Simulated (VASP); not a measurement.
# Al24HO35 (a cell with a defect) in VASP: single point with PBE

Aim: the single point of Al24HO35 (a cell with a defect) with PBE.

All numbers are computed with VASP 6.6.1; they aren't measurements. Logs are shortened: lines on timing, memory, paths and dates and some standing lists are left out, and cuts for length are marked.

## (1) The cell of the first run

The cell holds a defect, 60 atoms: a = 4.760 Å, b = 4.760 Å, c = 25.991 Å, α = 90.00°, β = 90.00°, γ = 60.00°.

## (2) Single point, PBE

INCAR

```
SYSTEM = Al24HO35
PREC = Accurate ; ENCUT = 520
EDIFF = 1E-7 ; ISMEAR = 0
SIGMA = 0.01 ; LREAL = Auto
LASPH = .True. ; NELM = 80
ALGO = Normal ; ISIF = 2
LWAVE = .False. ; LCHARG = .False.
GGA = PE ; NELECT = 282.0
NBANDS = 178 ; LUSENCCL = .False.
```

KPOINTS

```
Automatic mesh
0
Gamma
  3 3 2
  0 0 0
```

POSCAR

```
Al24HO35
1.0
    2.3802500000     -4.1227139347      0.0000000000
   -2.3802500000     -4.1227139347      0.0000000000
    0.0000000000      0.0000000002    -25.9912000002
Al H O
24 1 35
Direct
   -0.0025370402     -0.0023017693      0.8259392684
    0.3282463591      0.3486041641      0.6538959083
    0.6661451816      0.6702788543      0.4883279788
   -0.0014864149      0.0024780184      0.3229148538
    0.3310334349      0.3350505380      0.1575118997
    0.6636430263      0.6675300695      0.9919591487
   -0.0036121876      0.0005214850      0.9283386879
    0.3180625026      0.3384203076      0.7627707583
    0.6689684360      0.6692037069      0.5907273983
   -0.0008634028      0.0030236403      0.4247075180
    0.3316161286      0.3356332318      0.2591547670
    0.6641886482      0.6681530816      0.0937518129
    0.0221310882     -0.0040611805      0.6732358635
    0.3335122324      0.3361427649      0.5075758874
    0.6653497550      0.6693171687      0.3419071216
   -0.0021024942      0.0019049252      0.1764406891
    0.3304332717      0.3345158171      0.0110707341
    0.6637651333      0.6683778948      0.8458758182
   -0.0017112281      0.0029015333      0.5707908485
    0.3321508495      0.3362333950      0.4055959325
    0.6647617414      0.6687691609      0.2402259776
   -0.0026505021      0.0013169117      0.0747595451
    0.3305239018      0.3331544342      0.9090907792
    0.6707278472      0.6445355785      0.7434308031
    0.6711219254     -0.0044552588      0.7083333333
    0.9765141326      0.3638382745      0.5431264486
    0.3062304316      0.6971127295      0.3755120691
    0.6377368801      0.0289297866      0.2083333333
    0.9695539372      0.3604362351      0.0411545975
    0.3028283922      0.6901525341      0.8735402181
    0.0446935555      0.3216194914      0.7087460321
    0.3625297356      0.6652040511      0.5431915991
    0.6931808449      0.0008862392      0.3755632162
    0.0248997944      0.3353069868      0.2083335867
    0.3563936637      0.6696467113      0.0411559409
    0.6893464268      0.0031854222      0.8743615077
    0.3450471753      0.6219731111      0.7079206345
    0.6634812445      0.9773202399      0.5423051590
   -0.0029800447      0.3102730030      0.3755107257
    0.3313596799      0.6417668723      0.2083330799
    0.6657804275      0.9734858218      0.0411034505
    0.0014626156      0.3041369310      0.8734750676
    0.3612172647      0.9648448657      0.7897321447
    0.7018218010      0.3054494019      0.6269345219
    0.0278526688      0.6440905994      0.4591921968
    0.3590893692      0.9759646200      0.2919242823
    0.6907020467      0.3075772975      0.1247423844
    0.0225760672      0.6388139979      0.9574744699
    0.9626799638      0.6703471181      0.7908483948
    0.3228146622     -0.0018752720      0.6270940408
    0.6409323616      0.3340352742      0.4591947966
    0.9719687476      0.6682241305      0.2919219173
    0.3036365296      0.0025278937      0.1247433393
    0.6356044247      0.3371138483      0.9575176450
    0.6685419387      0.3438520045      0.7895726258
   -0.0036804514      0.7039867028      0.6258182719
    0.3295528184      0.0310622420      0.4591490217
    0.6641387730      0.3630301370      0.2919233273
   -0.0015574638      0.6946979191      0.1247447493
    0.3326313925      0.0257343051      0.9574718701
```

Potentials or basis: VASP PAW PBE potentials, release 64 (Al, H, O).

Launch:

```bash
$ cat potpaw_PBE.64/Al/POTCAR potpaw_PBE.64/H/POTCAR potpaw_PBE.64/O/POTCAR > POTCAR
$ mpirun -np 1 vasp_std > vasp.out
```

OUTCAR:

```text
SYSTEM = Al24HO35
   PREC = Accurate
   ENCUT = 520
   EDIFF = 1E-7
   ISMEAR = 0
   LREAL = Auto
   LASPH = .True.
   NELM = 80
   ISIF = 2
   GGA = PE
   NELECT = 282.0

 ion  position               nearest neighbor table
   1  0.997  0.998  0.826-  55 1.87  49 1.88  43 1.91  30 1.91  42 1.92  36 1.92   7 2.66  18 2.78
                            18 2.80  18 2.81   8 3.18   8 3.18   8 3.25
   2  0.328  0.349  0.654-  56 1.79  50 1.82  44 1.83  37 1.94  31 2.01  13 2.72  13 2.76   8 2.83
                            13 2.90   9 3.18   9 3.18   9 3.25
   3  0.666  0.670  0.488-  45 1.83  57 1.83  51 1.83  38 2.02  32 2.04  26 2.05   9 2.66  14 2.79
                            14 2.79  14 2.80  10 3.20  10 3.21  10 3.21
   4  0.999  0.002  0.323-  46 1.84  58 1.84  52 1.84  33 2.00  27 2.00  39 2.00  10 2.65  15 2.79
                            15 2.79  15 2.79  11 3.21  11 3.21  11 3.21
   5  0.331  0.335  0.158-  47 1.86  59 1.86  53 1.86  34 1.97  28 1.97  40 1.97  11 2.64  16 2.79
                            16 2.79  16 2.79  12 3.21  12 3.21  12 3.21
   6  0.664  0.668  0.992-  54 1.87  60 1.87  48 1.87  35 1.94  29 1.94  41 1.94  12 2.65  17 2.79
                            17 2.79  17 2.79   7 3.20   7 3.21   7 3.21
   7  0.996  0.001  0.928-  48 1.83  54 1.83  60 1.83  36 2.02  42 2.04  30 2.05   1 2.66  23 2.79
                            23 2.79  23 2.80   6 3.20   6 3.21   6 3.21
   8  0.318  0.338  0.763-  49 1.79  55 1.82  43 1.83  31 1.94  37 2.01  24 2.72  24 2.76   2 2.83
                            24 2.90   1 3.18   1 3.18   1 3.25
   9  0.669  0.669  0.591-  50 1.87  56 1.88  44 1.91  26 1.91  32 1.92  38 1.92   3 2.66  19 2.78
[... 16 lines left out ...]
                             6 2.79   6 2.79  22 3.21  22 3.21  22 3.21
  18  0.664  0.668  0.846-  36 1.82  30 1.82  42 1.82  49 2.02  43 2.04  55 2.12  24 2.66   1 2.78
                             1 2.80   1 2.81  23 3.20  23 3.20  23 3.21
  19  0.998  0.003  0.571-  38 1.82  26 1.82  32 1.82  56 2.02  44 2.04  50 2.12  13 2.66   9 2.78
                             9 2.80   9 2.81  14 3.20  14 3.20  14 3.21
  20  0.332  0.336  0.406-  27 1.83  33 1.84  39 1.84  45 2.02  57 2.02  51 2.02  14 2.65  10 2.79
                            10 2.79  10 2.79  15 3.21  15 3.21  15 3.21
  21  0.665  0.669  0.240-  28 1.85  34 1.85  40 1.85  58 1.98  46 1.98  52 1.99  15 2.64  11 2.79
                            11 2.79  11 2.79  16 3.21  16 3.21  16 3.21
  22  0.997  0.001  0.075-  29 1.86  35 1.87  41 1.87  59 1.95  47 1.95  53 1.96  16 2.64  12 2.79
                            12 2.79  12 2.79  17 3.21  17 3.21  17 3.21
  23  0.331  0.333  0.909-  36 1.88  30 1.88  42 1.88  60 1.93  48 1.93  54 1.93  17 2.65   7 2.79
                             7 2.79   7 2.80  18 3.20  18 3.20  18 3.21
  24  0.671  0.645  0.743-  37 1.85  55 1.87  31 1.90  25 1.90  49 1.91  43 1.92  18 2.66   8 2.72
                             8 2.76   8 2.90  13 3.24  13 3.24
  25  0.671  0.996  0.708-  24 1.90  13 1.90
  26  0.977  0.364  0.543-  19 1.82  14 1.88   9 1.91   3 2.05
  27  0.306  0.697  0.376-  20 1.83  15 1.86  10 1.94   4 2.00
  28  0.638  0.029  0.208-  16 1.85  21 1.85   5 1.97  11 1.97
  29  0.970  0.360  0.041-  17 1.83  22 1.86   6 1.94  12 2.00
  30  0.303  0.690  0.874-  18 1.82  23 1.88   1 1.91   7 2.05
  31  0.045  0.322  0.709-  13 1.85  24 1.90   8 1.94   2 2.01
[... 27 lines left out ...]
  59  0.998  0.695  0.125-  12 1.84   5 1.86  22 1.95  16 1.99
  60  0.333  0.026  0.957-   7 1.83   6 1.87  23 1.93  17 2.02

[... 259 lines left out ...]
  Fermi-wavevector in a.u.,A,eV,Ry     =   1.343602  2.539039 24.562124  1.805265
  Thomas-Fermi vector in A             =   2.471662
   LORBIT       =      0    0 simple, 1 ext, 2 COOP (PROOUT), +10 PAW based schemes
   GGA     = PE    functional components
   LHFCALC =     F    Hartree Fock is set to
   AEXX    =    0.0000 exact exchange contribution
   IVDW    =     0    specifies the selected vdW correction
   LEPSILON=     F    determine dielectric tensor
   LRPA    =     F    only Hartree local field effects (RPA)
 non-spin polarized calculation
 Gauss-broadening in eV      SIGMA  =   0.01
  energy-cutoff  :      520.00
  volume of cell :      510.11
 maximum number of plane-waves:     13788
   NGX = 17   NGY = 17   NGZ = 97

 number of electron     281.9999966 magnetization

 Free energy of the ion-electron system (eV)
  ---------------------------------------------------
  ext. energy  EPLUGINS =         0.00000000
  ---------------------------------------------------
  free energy    TOTEN  =      -450.36218739 eV

  energy without entropy =     -450.36218739  energy(sigma->0) =     -450.36218739

 E-fermi :   6.8088     XC(G=0): -11.6086

 val. band max:        6.7146717402   @ k =   0.0000   0.0000   0.0000
 cond. band min:      11.0744145213   @ k =   0.3333   0.3333   0.5000
 fundamental gap:      4.3597427811
 Fermi energy:         6.8087520533

 k-point     1 :       0.0000    0.0000    0.0000
  band No.  band energies     occupation
      1     -13.8254      2.00000
      2     -13.4633      2.00000
      3     -12.9079      2.00000
      4     -12.6679      2.00000
      5     -12.4303      2.00000
      6     -12.1277      2.00000
[... 1237 lines left out ...]
    152      15.5059      0.00000
    153      15.6851      0.00000
 [bands above 153 left out]

------------------------ aborting loop because EDIFF is reached ----------------------------------------

  FORCE on cell =-STRESS in cart. coord.  units (eV):
  Direction    XX          YY          ZZ          XY          YZ          ZX
  --------------------------------------------------------------------------------------
  -------------------------------------------------------------------------------------
  Total       15.4884052     13.1919108      9.6015675      0.0000000     -0.6741664      0.0000000
  in kB       48.6469013     41.4339356     30.1571724      0.0000000     -2.1174619      0.0000000
  external PRESSURE =      40.0793364 kB  Pullay stress =       0.0000000 kB

 VOLUME and BASIS-vectors are now :
 -----------------------------------------------------------------------------
  energy-cutoff  :      520.00
  volume of cell :      510.11
      direct lattice vectors                 reciprocal lattice vectors
     2.380250000 -4.122713935  0.000000000     0.210061968 -0.121279334 -0.000000000
    -2.380250000 -4.122713935  0.000000000    -0.210061968 -0.121279334 -0.000000000
     0.000000000  0.000000000-25.991200000     0.000000000 -0.000000000 -0.038474561

 POSITION                                       TOTAL-FORCE (eV/Angst)
 -----------------------------------------------------------------------------------
     -0.00056     -8.22548    -21.46715        -0.002229     -0.001640      0.011462
     -0.04846     -2.79046    -16.99554        -0.008855      0.009247     -0.009404
     -0.00984     -5.50969    -12.69223        -0.007288      0.000060     -0.004848
      2.37081     -4.12680     -8.39294        -0.000466     -0.000355      0.001110
     -0.00956     -2.74607     -4.09392        -0.001070     -0.000731      0.003963
     -0.00925     -5.48805    -25.78221        -0.001582     -0.002150     -0.002381
[... 52 lines left out ...]
      0.72299     -6.98033     -3.24227        -0.002992     -0.003642      0.000992
      0.73049     -1.47744    -24.88584         0.002114     -0.005932      0.002222
 -----------------------------------------------------------------------------------
    total drift:                                0.027668      0.000058      0.000041

  FREE ENERGIE OF THE ION-ELECTRON SYSTEM (eV)
  ---------------------------------------------------
  free  energy   TOTEN  =      -450.3621873901 eV

  energy  without entropy=     -450.3621873901  energy(sigma->0) =     -450.36218739
```

Run time: 5.1 min. Hardware: 1 × NVIDIA H100 80GB with 1 thread of Intel Xeon Platinum 8481C at 2.70GHz (Sapphire Rapids), shared host; peak memory 1.7 GiB.

Results:

| Property | Result |
| --- | --- |
| Free energy | -450.3622 eV |
| Largest force | 0.030 eV/Å |

Forces in eV/Å, atoms in the order of the input:
```
Al  -0.002 -0.002  0.011
Al  -0.009  0.009 -0.009
Al  -0.007  0.000 -0.005
Al   0.000  0.000  0.001
Al  -0.001 -0.001  0.004
Al  -0.002 -0.002 -0.002
Al  -0.007  0.000  0.005
Al  -0.009 -0.009  0.009
Al  -0.002  0.002 -0.011
Al  -0.002  0.002  0.002
Al  -0.001  0.001 -0.004
Al   0.000  0.000 -0.001
Al   0.009  0.000 -0.029
Al  -0.006  0.003  0.001
Al  -0.002  0.001  0.001
Al   0.001  0.001  0.000
Al   0.000  0.000  0.001
Al  -0.008 -0.007 -0.001
Al  -0.008  0.007  0.001
Al   0.000  0.000 -0.001
Al   0.001 -0.001  0.000
Al  -0.002 -0.001 -0.001
Al  -0.006 -0.003 -0.001
Al   0.009  0.000  0.029
H   -0.008  0.000  0.000
O    0.000 -0.004  0.000
O   -0.007 -0.001  0.001
O   -0.004  0.000  0.000
O   -0.007  0.001 -0.001
O    0.000  0.004  0.000
O   -0.006 -0.003  0.005
O    0.013 -0.008  0.004
O    0.005 -0.004  0.001
O    0.003 -0.003  0.000
O    0.002 -0.008 -0.001
O    0.007 -0.009 -0.001
O   -0.006  0.003 -0.005
O    0.007  0.009  0.001
O    0.002  0.008  0.001
O    0.003  0.003  0.000
O    0.005  0.004 -0.001
O    0.013  0.008 -0.004
O    0.005  0.002  0.003
O    0.005 -0.002 -0.003
O    0.009 -0.002 -0.001
O    0.007  0.000  0.002
O    0.007  0.000 -0.002
O    0.009  0.002  0.001
O   -0.005  0.000 -0.002
O    0.010 -0.003  0.003
O    0.002  0.006 -0.002
O   -0.003  0.004 -0.001
O   -0.004  0.004  0.000
O   -0.005  0.005  0.000
O    0.010  0.003 -0.003
O   -0.005  0.000  0.002
O   -0.005 -0.005  0.000
O   -0.004 -0.004  0.000
O   -0.003 -0.004  0.001
O    0.002 -0.006  0.002
```

Caveat: the k points lie up to 0.51 Å⁻¹ apart; the cell carries a net charge on a neutralising background, which shifts energy and pressure; the cell is charged against a uniform background, so pressure and absolute levels hang on convention.
